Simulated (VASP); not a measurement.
# ScCu2 (I4/mmm) in VASP: single point with PBE

Aim: the single point of ScCu2 with PBE.

Program: VASP 6.6.1. These are calculated values, not measurements. Logs are shortened: lines on timing, memory, paths and dates and some standing lists are left out, and cuts for length are marked.

## (1) The structure

Symmetry: I4/mmm, No. 139, tetragonal system. Conventional cell: a = 3.276 Å, b = 3.276 Å, c = 8.326 Å, α = 90.00°, β = 90.00°, γ = 90.00°. Around Sc (site symmetry 4/mmm) lie 10 Cu at 2.72 to 2.73 Å. Around Cu (site symmetry 4mm) lie 5 Cu at 2.64 to 2.89 Å and 5 Sc at 2.72 to 2.73 Å.

The cell comes from a database or a generator and needn't be the stable form of this composition.

## (2) Single point, PBE

File INCAR:

```
SYSTEM = ScCu2
ALGO = Fast ; EDIFF = 1E-7
ENCUT = 520 ; GGA = PE
ISIF = 2 ; ISMEAR = 0
LASPH = .True. ; LCHARG = .True.
LELF = .True. ; LREAL = .False.
LVHAR = .True. ; LWAVE = .False.
NBANDS = 24 ; NELM = 100
PREC = Accurate ; SIGMA = 0.1
```

File KPOINTS:

```
k-points
0
Gamma
  8 8 8
  0 0 0
```

File POSCAR:

```
ScCu2
1.0
   -1.6379323000      1.6379323000      4.1629147500
    1.6379323000     -1.6379323000      4.1629147500
    1.6379323000      1.6379323000     -4.1629147500
Sc Cu
1 2
Direct
    0.0000000000      0.0000000000      0.0000000000
    0.6738445800      0.6738445800      0.0000000000
    0.3261554500      0.3261554500      0.0000000000
```

Potentials or basis: VASP PAW PBE potentials, release 64 (Sc_sv, Cu).

Command:

```sh
> cat potpaw_PBE.64/Sc_sv/POTCAR potpaw_PBE.64/Cu/POTCAR > POTCAR
> mpirun -np 1 vasp_std > vasp.out
```

OUTCAR:

```text
SYSTEM = ScCu2
   EDIFF = 1E-7
   ENCUT = 520
   GGA = PE
   ISIF = 2
   ISMEAR = 0
   LASPH = .True.
   LREAL = .False.
   NELM = 100
   PREC = Accurate

 ion  position               nearest neighbor table
   1  0.000  0.000  0.000-   2 2.72   3 2.72   3 2.73   3 2.73   3 2.73   3 2.73   2 2.73   2 2.73
                             2 2.73   2 2.73
   2  0.674  0.674  0.000-   3 2.64   3 2.64   3 2.64   3 2.64   1 2.72   1 2.73   1 2.73   1 2.73
                             1 2.73
   3  0.326  0.326  0.000-   2 2.64   2 2.64   2 2.64   2 2.64   1 2.72   1 2.73   1 2.73   1 2.73
                             1 2.73

  LATTYP: Found a body centered tetragonal cell.
 ALAT       =     3.2758646000
 C/A-ratio  =     2.5415670416

  Lattice vectors:

 A1 = (  -1.6379323000,   1.6379323000,   4.1629147500)
 A2 = (   1.6379323000,  -1.6379323000,   4.1629147500)
 A3 = (   1.6379323000,   1.6379323000,  -4.1629147500)

Analysis of symmetry for initial positions (statically):
=====================================================================
 Subroutine PRICEL returns:
 Original cell was already a primitive cell.

 Routine SETGRP: Setting up the symmetry group for a
 body centered tetragonal supercell.

 Subroutine GETGRP returns: Found 16 space group operations
 (whereof 16 operations were pure point group operations)
 out of a pool of 16 trial point group operations.

The static configuration has the point symmetry D_4h.

Analysis of symmetry for dynamics (positions and initial velocities):
=====================================================================
 Subroutine PRICEL returns:
 Original cell was already a primitive cell.

 Routine SETGRP: Setting up the symmetry group for a
 body centered tetragonal supercell.

 Subroutine GETGRP returns: Found 16 space group operations
 (whereof 16 operations were pure point group operations)
 out of a pool of 16 trial point group operations.

The dynamic configuration has the point symmetry D_4h.

 Subroutine INISYM returns: Found 16 space group operations
 (whereof 16 operations are pure point group operations),
 and found     1 'primitive' translations

----------------------------------------------------------------------------------------

                                     Primitive cell

  volume of cell :      44.6734

  direct lattice vectors                    reciprocal lattice vectors
    -1.637932300  1.637932300  4.162914750     0.000000000  0.305262922  0.120108153
     1.637932300 -1.637932300  4.162914750     0.305262922  0.000000000  0.120108153
     1.637932300  1.637932300 -4.162914750     0.305262922  0.305262922  0.000000000

  length of vectors
     4.763979813  4.763979813  4.763979813     0.328041796  0.328041796  0.431706964

  position of ions in fractional coordinates (direct lattice)
     0.000000000  0.000000000  0.000000000
     0.673844580  0.673844580  0.000000000
     0.326155450  0.326155450  0.000000000

  ion indices of the primitive-cell ions
   primitive index   ion index
                 1           1
                 2           2
                 3           3

----------------------------------------------------------------------------------------

 KPOINTS: k-points

Automatic generation of k-mesh.
 Grid dimensions read from file:
 generate k-points for:    8    8    8

 Generating k-lattice:

  Cartesian coordinates                     Fractional coordinates (reciprocal lattice)
     0.000000000  0.038157865  0.015013519     0.125000000 -0.000000000  0.000000000
     0.038157865  0.000000000  0.015013519    -0.000000000  0.125000000  0.000000000
     0.038157865  0.038157865  0.000000000     0.000000000  0.000000000  0.125000000

  Length of vectors
     0.041005224  0.041005224  0.053963371

  Shift w.r.t. Gamma in fractional coordinates (k-lattice)
     0.000000000  0.000000000  0.000000000

 Subroutine IBZKPT returns following result:
 ===========================================

 Found     59 irreducible k-points:

 Following reciprocal coordinates:
            Coordinates               Weight
  0.000000  0.000000  0.000000      1.000000
  0.125000  0.000000  0.000000      8.000000
  0.250000  0.000000  0.000000      8.000000
  0.375000 -0.000000  0.000000      8.000000
  0.500000  0.000000  0.000000      4.000000
  0.125000  0.125000  0.000000      8.000000
[... 16 lines left out ...]
  0.250000  0.125000  0.125000     16.000000
  0.375000  0.125000  0.125000      8.000000
 [... further k-points ...]
   k-points           NKPTS =     59   k-points in BZ     NKDIM =     59   number of bands    NBANDS=     24
   number of dos      NEDOS =    301   number of ions     NIONS =      3
   total plane-waves  NPLWV =  46656
   dimension x,y,z NGX =    36 NGY =   36 NGZ =   36
   dimension x,y,z NGXF=    72 NGYF=   72 NGZF=   72
   ions per type =               1   2
   NGX,Y,Z   is equivalent  to a cutoff of  12.56, 12.56, 12.56 a.u.
   NGXF,Y,Z  is equivalent  to a cutoff of  25.13, 25.13, 25.13 a.u.
 SYSTEM =  ScCu2
   PREC   = accura    normal or accurate (medium, high low for compatibility)
   ISTART =      0    job   : 0-new  1-cont  2-samecut
   ICHARG =      2    charge: 1-file 2-atom 10-const
   ISPIN  =      1    spin polarized calculation?
   LNONCOLLINEAR =      F non collinear calculations
   LSORBIT =      F    spin-orbit coupling
   LASPH  =      T    aspherical Exc in radial PAW
   ENCUT  =  520.0 eV  38.22 Ry    6.18 a.u.   8.86  8.86  8.86*2*pi/ulx,y,z
   NELM   =    100;   NELMIN=  2; NELMDL= -5     # of ELM steps
   EDIFF  = 0.1E-06   stopping-criterion for ELM
   LREAL  =      F    real-space projection
   EDIFFG = 0.1E-05   stopping-criterion for IOM
   NSW    =      0    number of steps for IOM
   IBRION =     -1    ionic relax: 0-MD 1-quasi-New 2-CG
   NFREE  =      0    steps in history (QN), initial steepest desc. (CG)
   ISIF   =      2    stress and relaxation
   ISYM   =      2    0-nonsym 1-usesym 2-fastsym
   POTIM  = 0.5000    time-step for ionic-motion
   TEBEG  =    0.0;   TEEND  =   0.0 temperature during run
   PSTRESS=    0.0 pullay stress
   NELECT =      33.0000    total number of electrons
   NUPDOWN=      -1.0000    fix difference up-down
   EMIN   =  10.00;   EMAX   =-10.00  energy-range for DOS
   EFERMI =   0.00;   METHOD = LEGACY
   ISMEAR =     0;   SIGMA  =   0.10  broadening in eV -4-tet -1-fermi 0-gaus
   EFERMI_NEDOS =   21; number of points for ismear=-14 and -15
   IALGO  =     68    algorithm
   IMIX   =      4    mixing-type and parameters
     AMIX     =   0.40;   BMIX     =  1.00
     AMIX_MAG =   1.60;   BMIX_MAG =  1.00
  volume/ion in A,a.u.               =      14.89       100.49
  Fermi-wavevector in a.u.,A,eV,Ry     =   1.479891  2.796588 29.797804  2.190077
  Thomas-Fermi vector in A             =   2.593993
   LORBIT       =      0    0 simple, 1 ext, 2 COOP (PROOUT), +10 PAW based schemes
   GGA     = PE    functional components
   LHFCALC =     F    Hartree Fock is set to
   AEXX    =    0.0000 exact exchange contribution
   IVDW    =     0    specifies the selected vdW correction
   LEPSILON=     F    determine dielectric tensor
   LRPA    =     F    only Hartree local field effects (RPA)
 non-spin polarized calculation
 RMM-DIIS sequential band-by-band and
 Gauss-broadening in eV      SIGMA  =   0.10
  energy-cutoff  :      520.00
  volume of cell :       44.67
 maximum number of plane-waves:      1216
   NGX = 17   NGY = 17   NGZ = 17

 number of electron      32.9999999 magnetization

 Free energy of the ion-electron system (eV)
  ---------------------------------------------------
  ext. energy  EPLUGINS =         0.00000000
  ---------------------------------------------------
  free energy    TOTEN  =       -14.47270788 eV

  energy without entropy =      -14.46833092  energy(sigma->0) =      -14.47051940

 E-fermi :   6.2267     XC(G=0): -11.7190

 val. band max:        6.1790293016   @ k =  -0.2500   0.2500   0.1250
 cond. band min:       6.2875979057   @ k =   0.5000   0.1250  -0.0000
 fundamental gap:      0.1085686042
 Fermi energy:         6.2266576731

 k-point     1 :       0.0000    0.0000    0.0000
  band No.  band energies     occupation
      1     -43.0883      2.00000
      2     -21.7616      2.00000
      3     -21.6374      2.00000
      4     -21.6374      2.00000
      5      -1.5310      2.00000
      6       2.3648      2.00000
[... 16 lines left out ...]
     23      16.0075      0.00000
     24      16.0706      0.00000

 k-point     2 :       0.1250    0.0000    0.0000
  band No.  band energies     occupation
      1     -43.0853      2.00000
      2     -21.7586      2.00000
      3     -21.6705      2.00000
      4     -21.6345      2.00000
      5      -1.2492      2.00000
      6       2.3528      2.00000
[... 16 lines left out ...]
     23      13.8612      0.00000
     24      15.6195      0.00000

 k-point     3 :       0.2500    0.0000    0.0000
  band No.  band energies     occupation
      1     -43.0781      2.00000
      2     -21.7528      2.00000
      3     -21.7484      2.00000
      4     -21.6275      2.00000
      5      -0.4467      2.00000
      6       2.2251      2.00000
[... 16 lines left out ...]
     23      13.6624      0.00000
     24      14.8699      0.00000
[... 514 lines left out ...]
 k-point    23 :       0.2500    0.1250    0.1250
  band No.  band energies     occupation
      1     -43.0610      2.00000
      2     -21.8130      2.00000
      3     -21.7328      2.00000
      4     -21.7274      2.00000
      5       1.3077      2.00000
      6       2.2883      2.00000
[... 16 lines left out ...]
     23      12.5832      0.00000
     24      13.9822      0.00000

 k-point    24 :       0.3750    0.1250    0.1250
  band No.  band energies     occupation
      1     -43.0580      2.00000
      2     -21.8441      2.00000
      3     -21.7297      2.00000
      4     -21.7239      2.00000
      5       2.0372      2.00000
      6       2.1167      2.00000
[... 16 lines left out ...]
     23      12.7065      0.00000
     24      14.0018      0.00000

 [... further k-points ...]

------------------------ aborting loop because EDIFF is reached ----------------------------------------

  FORCE on cell =-STRESS in cart. coord.  units (eV):
  Direction    XX          YY          ZZ          XY          YZ          ZX
  --------------------------------------------------------------------------------------
  -------------------------------------------------------------------------------------
  Total        0.9118648      0.9118648      0.8009556      0.0000000     -0.0000000      0.0000000
  in kB       32.7033044     32.7033044     28.7256327      0.0000000     -0.0000000      0.0000000
  external PRESSURE =      31.3774138 kB  Pullay stress =       0.0000000 kB

 VOLUME and BASIS-vectors are now :
 -----------------------------------------------------------------------------
  energy-cutoff  :      520.00
  volume of cell :       44.67
      direct lattice vectors                 reciprocal lattice vectors
    -1.637932300  1.637932300  4.162914750     0.000000000  0.305262922  0.120108153
     1.637932300 -1.637932300  4.162914750     0.305262922  0.000000000  0.120108153
     1.637932300  1.637932300 -4.162914750     0.305262922  0.305262922  0.000000000

 POSITION                                       TOTAL-FORCE (eV/Angst)
 -----------------------------------------------------------------------------------
      0.00000      0.00000      0.00000        -0.000000     -0.000000     -0.000000
      0.00000      0.00000      5.61032         0.000000      0.000000     -0.000265
      0.00000      0.00000      2.71551        -0.000000     -0.000000      0.000265
 -----------------------------------------------------------------------------------
    total drift:                               -0.000000     -0.000000     -0.000043

  FREE ENERGIE OF THE ION-ELECTRON SYSTEM (eV)
  ---------------------------------------------------
  free  energy   TOTEN  =       -14.4727078821 eV

  energy  without entropy=      -14.4683309231  energy(sigma->0) =      -14.47051940
```

Wall time 2.1 min (1 thread of AMD EPYC 7R13 (Zen 3), shared host); peak memory 0.21 GiB.

What came out:

```
Free energy            : -14.4727 eV
Pressure               : 3.1 GPa
Band gap on the k mesh : none (metal or under the smearing width)
```
